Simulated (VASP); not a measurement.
# Rb3Na (Pm-3m) in VASP: further runs

The runs below take Rb3Na through single point, with r2SCAN, PBEsol.

Program: VASP 6.6.1. These are calculated values, not measurements. Logs are shortened: lines on timing, memory, paths and dates and some standing lists are left out, and cuts for length are marked.

## (1) The cell of the first run

It takes space group Pm-3m (No. 221, cubic). Conventional cell: a = 7.072 Å, b = 7.072 Å, c = 7.072 Å, α = 90.00°, β = 90.00°, γ = 90.00°.

## (2) Single point, r2SCAN (strained)

File POSCAR:

```
Rb3Na
1.0
    7.0719909870      0.0000000000      0.0000000000
    0.0000000000      7.0719909870      0.0000000000
    0.0000000000      0.0000000000      7.0719909870
Rb Na
3 1
Direct
    0.0000000000      0.5000000000      0.5000000000
    0.5000000000      0.0000000000      0.5000000000
    0.5000000000      0.5000000000      0.0000000000
    0.0000000000      0.0000000000      0.0000000000
```

File INCAR.step1:

```
SYSTEM = Rb3Na
ALGO     = Normal         ! electronic algorithm
EDIFF    = 1E-4           ! SCF threshold, eV
ENCUT    = 520            ! plane-wave cutoff, eV
GGA      = PE             ! functional
ISMEAR   = 0              ! smearing method
LASPH    = .TRUE.         ! aspherical terms in the spheres
LCHARG   = .FALSE.        ! write CHGCAR
LREAL    = .FALSE.        ! projectors in reciprocal space
LWAVE    = .TRUE.         ! write WAVECAR
NBANDS   = 25             ! bands
NELM     = 100            ! most SCF steps
PREC     = Accurate       ! precision mode
SIGMA    = 0.1            ! smearing width, eV
```

File INCAR.step2:

```
SYSTEM = Rb3Na
ALGO     = Normal         ! electronic algorithm
EDIFF    = 1E-6           ! SCF threshold, eV
ENCUT    = 520            ! plane-wave cutoff, eV
ISIF     = 2              ! what is computed and relaxed
ISMEAR   = 0              ! smearing method
ISTART   = 1            
LASPH    = .TRUE.         ! aspherical terms in the spheres
LCHARG   = .TRUE.         ! write CHGCAR
LELF     = .TRUE.         ! ELF
LMIXTAU  = .TRUE.       
LREAL    = .FALSE.        ! projectors in reciprocal space
LVHAR    = .TRUE.       
LWAVE    = .FALSE.        ! write WAVECAR
METAGGA  = R2SCAN         ! meta-GGA
NBANDS   = 25             ! bands
NELM     = 100            ! most SCF steps
PREC     = Accurate       ! precision mode
SIGMA    = 0.1            ! smearing width, eV
```

File KPOINTS:

```
k-points
0
G
  6 6 6
  0 0 0
```

Potentials or basis: VASP PAW PBE potentials, release 64 (Rb_sv, Na_pv).

Command:

```
$ cat potpaw_PBE.64/Rb_sv/POTCAR potpaw_PBE.64/Na_pv/POTCAR > POTCAR
$ cp INCAR.step1 INCAR
$ mpirun -np 1 vasp_std > vasp.out
$ cp INCAR.step2 INCAR
$ mpirun -np 1 vasp_std > vasp.out
```

OUTCAR:

```text
SYSTEM = Rb3Na
   EDIFF = 1E-6
   ENCUT = 520
   ISIF = 2
   ISMEAR = 0
   ISTART = 1
   LASPH = .TRUE.
   LREAL = .FALSE.
   METAGGA = R2SCAN
   NELM = 100
   PREC = Accurate

 ion  position               nearest neighbor table
   1  0.000  0.500  0.500-   2 5.00   3 5.00   3 5.00   2 5.00   2 5.00   3 5.00   3 5.00   2 5.00

   2  0.500  0.000  0.500-   1 5.00   3 5.00   3 5.00   1 5.00   3 5.00   3 5.00   1 5.00   1 5.00

   3  0.500  0.500  0.000-   1 5.00   2 5.00   1 5.00   2 5.00   2 5.00   2 5.00   1 5.00   1 5.00

   4  0.000  0.000  0.000-

  LATTYP: Found a simple cubic cell.
 ALAT       =     7.0719909870

  Lattice vectors:

 A1 = (   7.0719909870,   0.0000000000,   0.0000000000)
 A2 = (   0.0000000000,   7.0719909870,   0.0000000000)
 A3 = (   0.0000000000,   0.0000000000,   7.0719909870)

Analysis of symmetry for initial positions (statically):
=====================================================================
 Subroutine PRICEL returns:
 Original cell was already a primitive cell.

 Routine SETGRP: Setting up the symmetry group for a
 simple cubic supercell.

 Subroutine GETGRP returns: Found 48 space group operations
 (whereof 48 operations were pure point group operations)
 out of a pool of 48 trial point group operations.

The static configuration has the point symmetry O_h .

Analysis of symmetry for dynamics (positions and initial velocities):
=====================================================================
 Subroutine PRICEL returns:
 Original cell was already a primitive cell.

 Routine SETGRP: Setting up the symmetry group for a
 simple cubic supercell.

 Subroutine GETGRP returns: Found 48 space group operations
 (whereof 48 operations were pure point group operations)
 out of a pool of 48 trial point group operations.

The dynamic configuration has the point symmetry O_h .

 Subroutine INISYM returns: Found 48 space group operations
 (whereof 48 operations are pure point group operations),
 and found     1 'primitive' translations

----------------------------------------------------------------------------------------

                                     Primitive cell

  volume of cell :     353.6919

  direct lattice vectors                    reciprocal lattice vectors
     7.071990987  0.000000000  0.000000000     0.141402895  0.000000000  0.000000000
     0.000000000  7.071990987  0.000000000     0.000000000  0.141402895  0.000000000
     0.000000000  0.000000000  7.071990987     0.000000000  0.000000000  0.141402895

  length of vectors
     7.071990987  7.071990987  7.071990987     0.141402895  0.141402895  0.141402895

  position of ions in fractional coordinates (direct lattice)
     0.000000000  0.500000000  0.500000000
     0.500000000  0.000000000  0.500000000
     0.500000000  0.500000000  0.000000000
     0.000000000  0.000000000  0.000000000

  ion indices of the primitive-cell ions
   primitive index   ion index
                 1           1
                 2           2
                 3           3
                 4           4

----------------------------------------------------------------------------------------

 KPOINTS: k-points

Automatic generation of k-mesh.
 Grid dimensions read from file:
 generate k-points for:    6    6    6

 Generating k-lattice:

  Cartesian coordinates                     Fractional coordinates (reciprocal lattice)
     0.023567149  0.000000000  0.000000000     0.166666667  0.000000000  0.000000000
     0.000000000  0.023567149  0.000000000     0.000000000  0.166666667  0.000000000
     0.000000000  0.000000000  0.023567149     0.000000000  0.000000000  0.166666667

  Length of vectors
     0.023567149  0.023567149  0.023567149

  Shift w.r.t. Gamma in fractional coordinates (k-lattice)
     0.000000000  0.000000000  0.000000000

 Subroutine IBZKPT returns following result:
 ===========================================

 Found     20 irreducible k-points:

 Following reciprocal coordinates:
            Coordinates               Weight
  0.000000  0.000000  0.000000      1.000000
  0.166667  0.000000  0.000000      6.000000
  0.333333  0.000000  0.000000      6.000000
  0.500000  0.000000  0.000000      3.000000
  0.166667  0.166667  0.000000     12.000000
  0.333333  0.166667  0.000000     24.000000
[... 12 lines left out ...]
  0.500000  0.500000  0.333333      6.000000
  0.500000  0.500000  0.500000      1.000000
   k-points           NKPTS =     20   k-points in BZ     NKDIM =     20   number of bands    NBANDS=     25
   number of dos      NEDOS =    301   number of ions     NIONS =      4
   total plane-waves  NPLWV = 157464
   dimension x,y,z NGX =    54 NGY =   54 NGZ =   54
   dimension x,y,z NGXF=   108 NGYF=  108 NGZF=  108
   ions per type =               3   1
   NGX,Y,Z   is equivalent  to a cutoff of  12.69, 12.69, 12.69 a.u.
   NGXF,Y,Z  is equivalent  to a cutoff of  25.39, 25.39, 25.39 a.u.
 SYSTEM =  Rb3Na
   PREC   = accura    normal or accurate (medium, high low for compatibility)
   ISTART =      1    job   : 0-new  1-cont  2-samecut
   ICHARG =      0    charge: 1-file 2-atom 10-const
   ISPIN  =      1    spin polarized calculation?
   LNONCOLLINEAR =      F non collinear calculations
   LSORBIT =      F    spin-orbit coupling
   LASPH  =      T    aspherical Exc in radial PAW
   ENCUT  =  520.0 eV  38.22 Ry    6.18 a.u.  13.15 13.15 13.15*2*pi/ulx,y,z
   NELM   =    100;   NELMIN=  2; NELMDL=  0     # of ELM steps
   EDIFF  = 0.1E-05   stopping-criterion for ELM
   LREAL  =      F    real-space projection
   EDIFFG = 0.1E-04   stopping-criterion for IOM
   NSW    =      0    number of steps for IOM
   IBRION =     -1    ionic relax: 0-MD 1-quasi-New 2-CG
   NFREE  =      0    steps in history (QN), initial steepest desc. (CG)
   ISIF   =      2    stress and relaxation
   ISYM   =      2    0-nonsym 1-usesym 2-fastsym
   POTIM  = 0.5000    time-step for ionic-motion
   TEBEG  =    0.0;   TEEND  =   0.0 temperature during run
   PSTRESS=    0.0 pullay stress
   NELECT =      34.0000    total number of electrons
   NUPDOWN=      -1.0000    fix difference up-down
   EMIN   =  10.00;   EMAX   =-10.00  energy-range for DOS
   EFERMI =   0.00;   METHOD = LEGACY
   ISMEAR =     0;   SIGMA  =   0.10  broadening in eV -4-tet -1-fermi 0-gaus
   EFERMI_NEDOS =   21; number of points for ismear=-14 and -15
   IALGO  =     38    algorithm
   IMIX   =      4    mixing-type and parameters
     AMIX     =   0.40;   BMIX     =  1.00
     AMIX_MAG =   1.60;   BMIX_MAG =  1.00
  volume/ion in A,a.u.               =      88.42       596.71
  Fermi-wavevector in a.u.,A,eV,Ry     =   0.749939  1.417180  7.652038  0.562409
  Thomas-Fermi vector in A             =   1.846575
   LORBIT       =      0    0 simple, 1 ext, 2 COOP (PROOUT), +10 PAW based schemes
   METAGGA = R2SCAN    functional components
   LHFCALC =     F    Hartree Fock is set to
   AEXX    =    0.0000 exact exchange contribution
   IVDW    =     0    specifies the selected vdW correction
   LEPSILON=     F    determine dielectric tensor
   LRPA    =     F    only Hartree local field effects (RPA)
 non-spin polarized calculation
 Gauss-broadening in eV      SIGMA  =   0.10
  energy-cutoff  :      520.00
  volume of cell :      353.69
 maximum number of plane-waves:      9570
 NGX is ok and might be reduce to    54
   NGX = 27   NGY = 27   NGZ = 27

 number of electron      34.0000013 magnetization

 Free energy of the ion-electron system (eV)
  ---------------------------------------------------
  ext. energy  EPLUGINS =         0.00000000
  ---------------------------------------------------
  free energy    TOTEN  =       -45.14709332 eV

  energy without entropy =      -45.13403246  energy(sigma->0) =      -45.14056289

 E-fermi :  -0.2129     XC(G=0):  -5.5513

 val. band max:       -0.2365245851   @ k =   0.3333   0.3333   0.3333
 cond. band min:      -0.1921435238   @ k =   0.3333   0.3333   0.1667
 fundamental gap:      0.0443810613
 Fermi energy:        -0.2128951781

 k-point     1 :       0.0000    0.0000    0.0000
  band No.  band energies     occupation
      1     -30.3245      2.00000
      2     -30.3199      2.00000
      3     -30.3199      2.00000
      4     -26.7169      2.00000
      5     -26.7169      2.00000
      6     -26.7169      2.00000
[... 17 lines left out ...]
     24       2.1931      0.00000
     25       2.1931      0.00000

 k-point     2 :       0.1667    0.0000    0.0000
  band No.  band energies     occupation
      1     -30.3242      2.00000
      2     -30.3202      2.00000
      3     -30.3199      2.00000
      4     -26.7170      2.00000
      5     -26.7170      2.00000
      6     -26.7170      2.00000
[... 17 lines left out ...]
     24       2.0968      0.00000
     25       2.2639      0.00000

 k-point     3 :       0.3333    0.0000    0.0000
  band No.  band energies     occupation
      1     -30.3235      2.00000
      2     -30.3209      2.00000
      3     -30.3199      2.00000
      4     -26.7170      2.00000
      5     -26.7170      2.00000
      6     -26.7170      2.00000
[... 17 lines left out ...]
     24       2.4564      0.00000
     25       2.5715      0.00000

 k-point     4 :       0.5000    0.0000    0.0000
  band No.  band energies     occupation
      1     -30.3230      2.00000
      2     -30.3214      2.00000
      3     -30.3199      2.00000
      4     -26.7170      2.00000
      5     -26.7170      2.00000
      6     -26.7170      2.00000
[... 17 lines left out ...]
     24       2.2160      0.00000
     25       2.6177      0.00000

 k-point     5 :       0.1667    0.1667    0.0000
  band No.  band energies     occupation
      1     -30.3240      2.00000
      2     -30.3203      2.00000
      3     -30.3201      2.00000
      4     -26.7170      2.00000
      5     -26.7170      2.00000
      6     -26.7170      2.00000
[... 17 lines left out ...]
     24       2.0928      0.00000
     25       2.2349      0.00000

 k-point     6 :       0.3333    0.1667    0.0000
  band No.  band energies     occupation
      1     -30.3233      2.00000
      2     -30.3209      2.00000
      3     -30.3201      2.00000
      4     -26.7170      2.00000
      5     -26.7170      2.00000
      6     -26.7170      2.00000
[... 17 lines left out ...]
     24       2.3831      0.00000
     25       2.6533      0.00000
[... 281 lines left out ...]
 k-point    17 :       0.3333    0.3333    0.3333
  band No.  band energies     occupation
      1     -30.3222      2.00000
      2     -30.3211      2.00000
      3     -30.3211      2.00000
      4     -26.7170      2.00000
      5     -26.7170      2.00000
      6     -26.7170      2.00000
[... 17 lines left out ...]
     24       3.1607      0.00000
     25       3.1620      0.00000

 k-point    18 :       0.5000    0.3333    0.3333
  band No.  band energies     occupation
      1     -30.3218      2.00000
      2     -30.3214      2.00000
      3     -30.3211      2.00000
      4     -26.7170      2.00000
      5     -26.7170      2.00000
      6     -26.7170      2.00000
[... 17 lines left out ...]
     24       3.2531      0.00000
     25       3.3051      0.00000

 k-point    19 :       0.5000    0.5000    0.3333
  band No.  band energies     occupation
      1     -30.3214      2.00000
      2     -30.3214      2.00000
      3     -30.3214      2.00000
      4     -26.7170      2.00000
      5     -26.7170      2.00000
      6     -26.7170      2.00000
[... 17 lines left out ...]
     24       3.5456      0.00000
     25       3.5456      0.00000

 k-point    20 :       0.5000    0.5000    0.5000
  band No.  band energies     occupation
      1     -30.3214      2.00000
      2     -30.3214      2.00000
      3     -30.3214      2.00000
      4     -26.7170      2.00000
      5     -26.7170      2.00000
      6     -26.7170      2.00000
[... 17 lines left out ...]
     24       3.7434      0.00000
     25       3.7434      0.00000

------------------------ aborting loop because EDIFF is reached ----------------------------------------

  FORCE on cell =-STRESS in cart. coord.  units (eV):
  Direction    XX          YY          ZZ          XY          YZ          ZX
  --------------------------------------------------------------------------------------
  -------------------------------------------------------------------------------------
  Total       -0.7194257     -0.7194257     -0.7194257      0.0000000      0.0000000      0.0000000
  in kB       -3.2589029     -3.2589029     -3.2589029      0.0000000      0.0000000      0.0000000
  external PRESSURE =      -3.2589029 kB  Pullay stress =       0.0000000 kB

 VOLUME and BASIS-vectors are now :
 -----------------------------------------------------------------------------
  energy-cutoff  :      520.00
  volume of cell :      353.69
      direct lattice vectors                 reciprocal lattice vectors
     7.071990987  0.000000000  0.000000000     0.141402895  0.000000000  0.000000000
     0.000000000  7.071990987  0.000000000     0.000000000  0.141402895  0.000000000
     0.000000000  0.000000000  7.071990987     0.000000000  0.000000000  0.141402895

 POSITION                                       TOTAL-FORCE (eV/Angst)
 -----------------------------------------------------------------------------------
      0.00000      3.53600      3.53600         0.000000      0.000000      0.000000
      3.53600      0.00000      3.53600         0.000000      0.000000      0.000000
      3.53600      3.53600      0.00000         0.000000      0.000000      0.000000
      0.00000      0.00000      0.00000         0.000000      0.000000      0.000000
 -----------------------------------------------------------------------------------
    total drift:                                0.000000      0.000000      0.000000

  FREE ENERGIE OF THE ION-ELECTRON SYSTEM (eV)
  ---------------------------------------------------
  free  energy   TOTEN  =       -45.1470933174 eV

  energy  without entropy=      -45.1340324628  energy(sigma->0) =      -45.14056289
```

Wall time 5.2 min (1 thread of Intel Xeon 6975P-C (Granite Rapids), shared host); peak memory 0.51 GiB.

Results:

```yaml
Free_energy: -45.1471 eV
Pressure: -0.3 GPa
Band_gap_on_the_k_mesh: zero (bands 17 and 18 overlap by 0.81 eV)
```

Levels at points of the mesh, in eV from the Fermi level:
| k point | band 15 | band 16 | band 17 | band 18 | band 19 | band 20 |
| --- | --- | --- | --- | --- | --- | --- |
| (0.00, 0.00, 0.00) | -13.61 | -2.09 | 0.42 | 1.22 | 1.22 | 1.36 |
| (0.50, 0.00, 0.00) | -13.62 | -1.25 | -1.10 | 1.15 | 1.47 | 1.47 |
| (0.50, 0.50, 0.00) | -13.60 | -0.62 | -0.27 | -0.27 | -0.15 | 1.69 |
| (0.50, 0.50, 0.50) | -13.60 | -0.29 | 0.55 | 0.55 | 0.55 | 0.57 |

Caveat: the cell differs from its parent crystal (strained); the PAW data sets were made with another functional, which shifts forces and pressure a little.

[end of part 1 of 2]
